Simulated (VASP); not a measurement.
# SnAu (P6_3/mmc) in VASP: a series of runs

The runs below take SnAu through single point, with PBEsol.

Everything below comes from runs of VASP 6.6.1. Logs are shortened: lines on timing, memory, paths and dates and some standing lists are left out, and cuts for length are marked.

## (1) The undisturbed crystal

It takes space group P6_3/mmc (No. 194, hexagonal). The conventional cell has a = 4.298 Å, b = 4.298 Å, c = 5.628 Å, α = 90.00°, β = 90.00°, γ = 120.00°. Sn (site symmetry -6m2) is surrounded by 6 Au at 2.85 Å. Au (site symmetry -3m) has 2 Au at 2.81 Å and 6 Sn at 2.85 Å as nearest neighbours.

## (2) Single point, PBEsol (hop of Au into the vacancy)

Contents of INCAR:

```
SYSTEM = Sn4Au3
PREC = Accurate
ENCUT = 520
EDIFF = 1E-6
ISMEAR = 0
SIGMA = 0.05
LREAL = .False.
LASPH = .True.
NELM = 100
ALGO = Normal
ISIF = 2
LWAVE = .False.
LCHARG = .False.
GGA = PS
NBANDS = 54
```

Contents of KPOINTS:

```
Automatic mesh
0
Gamma
  4 4 3
  0 0 0
```

Contents of POSCAR:

```
Sn4Au3
1.0
    4.2979446690      0.0000000000      0.0000000000
   -4.2979446689      7.4442585348      0.0000000000
    0.0000000000      0.0000000000      5.6279769667
Sn Au
4 3
Direct
    0.3648293497      0.3648293497      0.2395038231
    0.6452884012      0.1452884790      0.7638343272
    0.3040937256      0.8040936477      0.2475226903
    0.6790413009      0.6790413009      0.7288583490
   -0.0014041694     -0.0014041694      1.0132681839
    0.0155194771      0.0155194771      0.4965871425
   -0.0073679182      0.4926320040      0.8854254432
```

Potentials or basis: VASP PAW PBE potentials, release 64 (Sn_d, Au).

On the command line:

```bash
$ cat potpaw_PBE.64/Sn_d/POTCAR potpaw_PBE.64/Au/POTCAR > POTCAR
$ mpirun -np 1 vasp_std > vasp.out
```

OUTCAR:

```text
SYSTEM = Sn4Au3
   PREC = Accurate
   ENCUT = 520
   EDIFF = 1E-6
   ISMEAR = 0
   LREAL = .False.
   LASPH = .True.
   NELM = 100
   ISIF = 2
   GGA = PS

 ion  position               nearest neighbor table
   1  0.365  0.365  0.240-   6 2.98   5 3.01   7 3.08   7 3.08   4 3.61   4 3.71
   2  0.645  0.145  0.764-   7 2.67   5 2.79   5 2.79   6 2.80   6 2.80   3 3.72
   3  0.304  0.804  0.248-   5 2.91   5 2.91   6 3.01   6 3.01   7 3.09   4 3.58   4 3.58   2 3.72
                             4 3.74   4 3.74
   4  0.679  0.679  0.729-   7 2.71   7 2.71   6 2.83   5 2.87   3 3.58   3 3.58   1 3.61   1 3.71
                             3 3.74   3 3.74
   5  0.999  0.999  0.013-   6 2.72   2 2.79   2 2.79   4 2.87   3 2.91   3 2.91   6 2.91   1 3.01

   6  0.016  0.016  0.497-   5 2.72   2 2.80   2 2.80   4 2.83   5 2.91   1 2.98   3 3.01   3 3.01

   7  0.993  0.493  0.885-   2 2.67   4 2.71   4 2.71   1 3.08   1 3.08   3 3.09

  LATTYP: Found a simple orthorhombic cell.
 ALAT       =     4.2979446690
 B/A-ratio  =     1.3094577525
 C/A-ratio  =     1.7320508076

  Lattice vectors:

 A1 = (  -4.2979446690,   0.0000000000,   0.0000000000)
 A2 = (   0.0000000000,   0.0000000000,   5.6279769667)
 A3 = (   0.0000000001,   7.4442585348,   0.0000000000)

Analysis of symmetry for initial positions (statically):
=====================================================================
 Subroutine PRICEL returns:
 Original cell was already a primitive cell.

 Routine SETGRP: Setting up the symmetry group for a
 simple orthorhombic supercell.

 Subroutine GETGRP returns: Found  2 space group operations
 (whereof  2 operations were pure point group operations)
 out of a pool of  8 trial point group operations.

The static configuration has the point symmetry C_1h.

Analysis of symmetry for dynamics (positions and initial velocities):
=====================================================================
 Subroutine PRICEL returns:
 Original cell was already a primitive cell.

 Routine SETGRP: Setting up the symmetry group for a
 simple orthorhombic supercell.

 Subroutine GETGRP returns: Found  2 space group operations
 (whereof  2 operations were pure point group operations)
 out of a pool of  8 trial point group operations.

The dynamic configuration has the point symmetry C_1h.

 Subroutine INISYM returns: Found  2 space group operations
 (whereof  2 operations are pure point group operations),
 and found     1 'primitive' translations

----------------------------------------------------------------------------------------

[... 105 lines left out ...]
   ISYM   =      2    0-nonsym 1-usesym 2-fastsym
   POTIM  = 0.5000    time-step for ionic-motion
   TEBEG  =    0.0;   TEEND  =   0.0 temperature during run
   PSTRESS=    0.0 pullay stress
   NELECT =      89.0000    total number of electrons
   NUPDOWN=      -1.0000    fix difference up-down
   EMIN   =  10.00;   EMAX   =-10.00  energy-range for DOS
   EFERMI =   0.00;   METHOD = LEGACY
   ISMEAR =     0;   SIGMA  =   0.05  broadening in eV -4-tet -1-fermi 0-gaus
   EFERMI_NEDOS =   21; number of points for ismear=-14 and -15
   IALGO  =     38    algorithm
   IMIX   =      4    mixing-type and parameters
     AMIX     =   0.40;   BMIX     =  1.00
     AMIX_MAG =   1.60;   BMIX_MAG =  1.00
  volume/ion in A,a.u.               =      25.72       173.59
  Fermi-wavevector in a.u.,A,eV,Ry     =   1.294375  2.446013 22.795276  1.675406
  Thomas-Fermi vector in A             =   2.425961
   LORBIT       =      0    0 simple, 1 ext, 2 COOP (PROOUT), +10 PAW based schemes
   GGA     = PS    functional components
   LHFCALC =     F    Hartree Fock is set to
   AEXX    =    0.0000 exact exchange contribution
   IVDW    =     0    specifies the selected vdW correction
   LEPSILON=     F    determine dielectric tensor
   LRPA    =     F    only Hartree local field effects (RPA)
 non-spin polarized calculation
 Gauss-broadening in eV      SIGMA  =   0.05
  energy-cutoff  :      520.00
  volume of cell :      180.07
 maximum number of plane-waves:      4892
   NGX = 15   NGY = 31   NGZ = 21

 number of electron      89.0000024 magnetization

 Free energy of the ion-electron system (eV)
  ---------------------------------------------------
  ext. energy  EPLUGINS =         0.00000000
  ---------------------------------------------------
  free energy    TOTEN  =       -29.27051892 eV

  energy without entropy =      -29.26575256  energy(sigma->0) =      -29.26813574

 E-fermi :   6.9736     XC(G=0): -10.5304

 val. band max:        6.9567680863   @ k =   0.0000   0.2500   0.3333
 cond. band min:       6.9773414199   @ k =   0.2500  -0.0000   0.0000
 fundamental gap:      0.0205733336
 Fermi energy:         6.9735809192

 k-point     1 :       0.0000    0.0000    0.0000
  band No.  band energies     occupation
      1     -14.4871      2.00000
      2     -14.4768      2.00000
      3     -14.4623      2.00000
      4     -14.4571      2.00000
      5     -14.4541      2.00000
      6     -14.4478      2.00000
[... 1186 lines left out ...]
     53      12.5235      0.00000
     54      12.7660      0.00000

------------------------ aborting loop because EDIFF is reached ----------------------------------------

  FORCE on cell =-STRESS in cart. coord.  units (eV):
  Direction    XX          YY          ZZ          XY          YZ          ZX
  --------------------------------------------------------------------------------------
  -------------------------------------------------------------------------------------
  Total       -2.3133359     -4.1154340     -4.7015107     -0.0000000     -0.1479680     -0.0000000
  in kB      -20.5832859    -36.6177491    -41.8324625     -0.0000000     -1.3165698     -0.0000000
  external PRESSURE =     -33.0111658 kB  Pullay stress =       0.0000000 kB

 VOLUME and BASIS-vectors are now :
 -----------------------------------------------------------------------------
  energy-cutoff  :      520.00
  volume of cell :      180.07
      direct lattice vectors                 reciprocal lattice vectors
     4.297944669  0.000000000  0.000000000     0.232669352  0.134331713  0.000000000
    -4.297944669  7.444258535  0.000000000     0.000000000  0.134331713  0.000000000
     0.000000000  0.000000000  5.627976967     0.000000000  0.000000000  0.177683741

 POSITION                                       TOTAL-FORCE (eV/Angst)
 -----------------------------------------------------------------------------------
      0.00000      2.71588      1.34792        -0.000000     -0.046044     -0.250125
      2.14897      1.08156      4.29884         0.000000      0.133559     -0.036700
     -2.14897      5.98588      1.39305         0.000000      0.020902     -0.188638
      0.00000      5.05496      4.10200        -0.000000     -0.150771     -0.338469
      0.00000      7.43381      0.07467        -0.000000     -0.142629     -0.144690
      0.00000      0.11553      2.79478         0.000000      0.098766     -0.098153
      2.14897      3.66728      4.98315         0.000000      0.086217      1.056775
 -----------------------------------------------------------------------------------
    total drift:                               -0.000127     -0.000210     -0.001067

  FREE ENERGIE OF THE ION-ELECTRON SYSTEM (eV)
  ---------------------------------------------------
  free  energy   TOTEN  =       -29.2705189152 eV

  energy  without entropy=      -29.2657525616  energy(sigma->0) =      -29.26813574
```

stdout:

```text
POSCAR found type information on POSCAR SnAu
 POSCAR found :  2 types and       7 ions
 scaLAPACK will be used
 -----------------------------------------------------------------------------
|                                                                             |
|                                                                             |
|     You enforced a specific xc type in the INCAR file but a different       |
|     I HOPE YOU KNOW WHAT YOU ARE DOING!                                     |
|                                                                             |
 -----------------------------------------------------------------------------

 LDA part: xc-table for (Slater+PW92), standard interpolation
 POSCAR, INCAR and KPOINTS ok, starting setup
 FFT: planning ... GRIDC
 FFT: planning ... GRID_SOFT
 FFT: planning ... GRID
 WAVECAR not read
 entering main loop
```

Run time: 4.8 min. Hardware: 1 thread of AMD EPYC 7R13 (Zen 3), shared host; peak memory 0.33 GiB.

What came out:

```
Free energy            : -29.2705 eV
Pressure               : -3.3 GPa
Largest force          : 1.060 eV/Å
Band gap on the k mesh : none (metal or under the smearing width)
```

Forces in eV/Å, atoms in the order of the input:
```
Sn   0.000 -0.046 -0.250
Sn   0.000  0.134 -0.037
Sn   0.000  0.021 -0.189
Sn   0.000 -0.151 -0.338
Au   0.000 -0.143 -0.145
Au   0.000  0.099 -0.098
Au   0.000  0.086  1.057
```

Caveat: the k mesh is coarse (spacing up to 0.42 Å⁻¹), so the values aren't converged; the PAW data sets were made with another functional, which shifts forces and pressure a little. Spin-orbit coupling is left out, which matters for the levels of Au.

## (3) Single point, PBEsol (hop of Au into the vacancy)

Contents of INCAR:

```
SYSTEM = Sn4Au3
ALGO = Normal
EDIFF = 1E-7
ENCUT = 520
GGA = PS
ISIF = 2
ISMEAR = 0
LASPH = .True.
LCHARG = .False.
LREAL = .False.
LWAVE = .False.
NBANDS = 54
NELM = 100
PREC = Accurate
SIGMA = 0.05
```

Contents of KPOINTS:

```
k-points
0
Gamma
  4 4 3
  0 0 0
```

Contents of POSCAR:

```
Sn4Au3
1.0
    4.2979446690      0.0000000000      0.0000000000
   -4.2979446689      7.4442585348      0.0000000000
    0.0000000000      0.0000000000      5.6279769667
Sn Au
4 3
Direct
    0.3676481663      0.3676481663      0.2499997794
    0.6345747754      0.1345748533      0.7500000489
    0.3028440376      0.8028439598      0.2500001347
    0.6907297719      0.6907297719      0.7499998712
    0.0095652239      0.0095652239      1.0111494830
    0.0095654926      0.0095654926      0.4888506148
   -0.0149274354      0.4850724868      0.7499998712
```

Potentials or basis: VASP PAW PBE potentials, release 64 (Sn_d, Au).

On the command line:

```bash
$ cat potpaw_PBE.64/Sn_d/POTCAR potpaw_PBE.64/Au/POTCAR > POTCAR
$ mpirun -np 1 vasp_std > vasp.out
```

OUTCAR:

```text
SYSTEM = Sn4Au3
   EDIFF = 1E-7
   ENCUT = 520
   GGA = PS
   ISIF = 2
   ISMEAR = 0
   LASPH = .True.
   LREAL = .False.
   NELM = 100
   PREC = Accurate

 ion  position               nearest neighbor table
   1  0.368  0.368  0.250-   6 2.99   5 2.99   7 3.65   7 3.65   7 3.65   7 3.65   4 3.70   4 3.70

   2  0.635  0.135  0.750-   7 2.61   6 2.76   6 2.76   5 2.76   5 2.76   3 3.74   3 3.74
   3  0.303  0.803  0.250-   5 2.97   5 2.97   6 2.97   6 2.97   4 3.64   4 3.64   4 3.64   4 3.64
                             7 3.68   7 3.68   2 3.74   2 3.74
   4  0.691  0.691  0.750-   7 2.64   7 2.64   5 2.79   6 2.79   3 3.64   3 3.64   3 3.64   3 3.64
                             1 3.70   1 3.70
   5  0.010  0.010  0.011-   6 2.69   2 2.76   2 2.76   4 2.79   6 2.94   3 2.97   3 2.97   1 2.99

   6  0.010  0.010  0.489-   5 2.69   2 2.76   2 2.76   4 2.79   5 2.94   3 2.97   3 2.97   1 2.99

   7  0.985  0.485  0.750-   2 2.61   4 2.64   4 2.64   1 3.65   1 3.65   1 3.65   1 3.65   3 3.68
                             3 3.68

  LATTYP: Found a simple orthorhombic cell.
 ALAT       =     4.2979446690
 B/A-ratio  =     1.3094577525
 C/A-ratio  =     1.7320508076

  Lattice vectors:

[... 188 lines left out ...]
 fundamental gap:      0.0517853373
 Fermi energy:         6.9295676360

 k-point     1 :       0.0000    0.0000    0.0000
  band No.  band energies     occupation
      1     -14.6524      2.00000
      2     -14.6385      2.00000
      3     -14.5948      2.00000
      4     -14.5868      2.00000
      5     -14.5725      2.00000
      6     -14.4428      2.00000
[... 1015 lines left out ...]
     53      12.9417      0.00000
     54      13.0625      0.00000

------------------------ aborting loop because EDIFF is reached ----------------------------------------

  FORCE on cell =-STRESS in cart. coord.  units (eV):
  Direction    XX          YY          ZZ          XY          YZ          ZX
  --------------------------------------------------------------------------------------
  -------------------------------------------------------------------------------------
  Total       -0.2547174     -1.1351592     -3.5747403     -0.0000000      0.0000000      0.0000000
  in kB       -2.2663897    -10.1002655    -31.8068381     -0.0000000      0.0000000      0.0000000
  external PRESSURE =     -14.7244978 kB  Pullay stress =       0.0000000 kB

 VOLUME and BASIS-vectors are now :
 -----------------------------------------------------------------------------
  energy-cutoff  :      520.00
  volume of cell :      180.07
      direct lattice vectors                 reciprocal lattice vectors
     4.297944669  0.000000000  0.000000000     0.232669352  0.134331713  0.000000000
    -4.297944669  7.444258535  0.000000000     0.000000000  0.134331713  0.000000000
     0.000000000  0.000000000  5.627976967     0.000000000  0.000000000  0.177683741

 POSITION                                       TOTAL-FORCE (eV/Angst)
 -----------------------------------------------------------------------------------
      0.00000      2.73687      1.40699        -0.000000     -0.017675      0.000000
      2.14897      1.00181      4.22098         0.000000      0.011112      0.000000
     -2.14897      5.97658      1.40699        -0.000000     -0.015367      0.000000
      0.00000      5.14197      4.22098         0.000000      0.010836      0.000000
      0.00000      0.07121      0.06275         0.000000      0.009369     -0.001649
      0.00000      0.07121      2.75124         0.000000      0.009369      0.001649
      2.14897      3.61100      4.22098        -0.000000     -0.007644      0.000000
 -----------------------------------------------------------------------------------
    total drift:                               -0.000132      0.002307      0.001654

  FREE ENERGIE OF THE ION-ELECTRON SYSTEM (eV)
  ---------------------------------------------------
  free  energy   TOTEN  =       -28.6314261071 eV

  energy  without entropy=      -28.6249250444  energy(sigma->0) =      -28.62817558
```

Wall time 6.6 min (1 thread of AMD EPYC 7R13 (Zen 3), shared host); peak memory 0.32 GiB.

Results:

- Free energy: -28.6314 eV
- Pressure: -1.5 GPa
- Largest force: 0.018 eV/Å
- Band gap on the k mesh: none (metal or under the smearing width)

Forces in eV/Å, atoms in the order of the input:
```
Sn   0.000 -0.018  0.000
Sn   0.000  0.011  0.000
Sn   0.000 -0.015  0.000
Sn   0.000  0.011  0.000
Au   0.000  0.009 -0.002
Au   0.000  0.009  0.002
Au   0.000 -0.008  0.000
```

Stress tensor (GPa, compression positive):
```
-0.23  0.00  0.00
 0.00 -1.01  0.00
 0.00  0.00 -3.18
```

Levels at points of the mesh, in eV from the Fermi level:
| k point | band 41 | band 42 | band 43 | band 44 | band 45 | band 46 | band 47 | band 48 | band 49 | band 50 |
| --- | --- | --- | --- | --- | --- | --- | --- | --- | --- | --- |
| (0.00, 0.00, 0.00) | -1.59 | -1.33 | -1.15 | -0.48 | 0.57 | 1.87 | 2.08 | 2.84 | 3.00 | 3.02 |
| (0.50, 0.00, 0.00) | -1.96 | -1.86 | -1.13 | -1.06 | -0.73 | -0.18 | 0.19 | 0.50 | 1.11 | 2.53 |
| (0.00, 0.50, 0.00) | -2.13 | -1.68 | -0.72 | -0.48 | -0.01 | 0.69 | 1.63 | 2.37 | 3.10 | 4.01 |
| (0.50, 0.50, 0.00) | -2.93 | -2.17 | -1.56 | -0.70 | -0.01 | 0.05 | 0.74 | 0.82 | 2.02 | 2.12 |

Caveat: the k mesh is coarse (spacing up to 0.42 Å⁻¹), so the values aren't converged; the PAW data sets were made with another functional, which shifts forces and pressure a little.
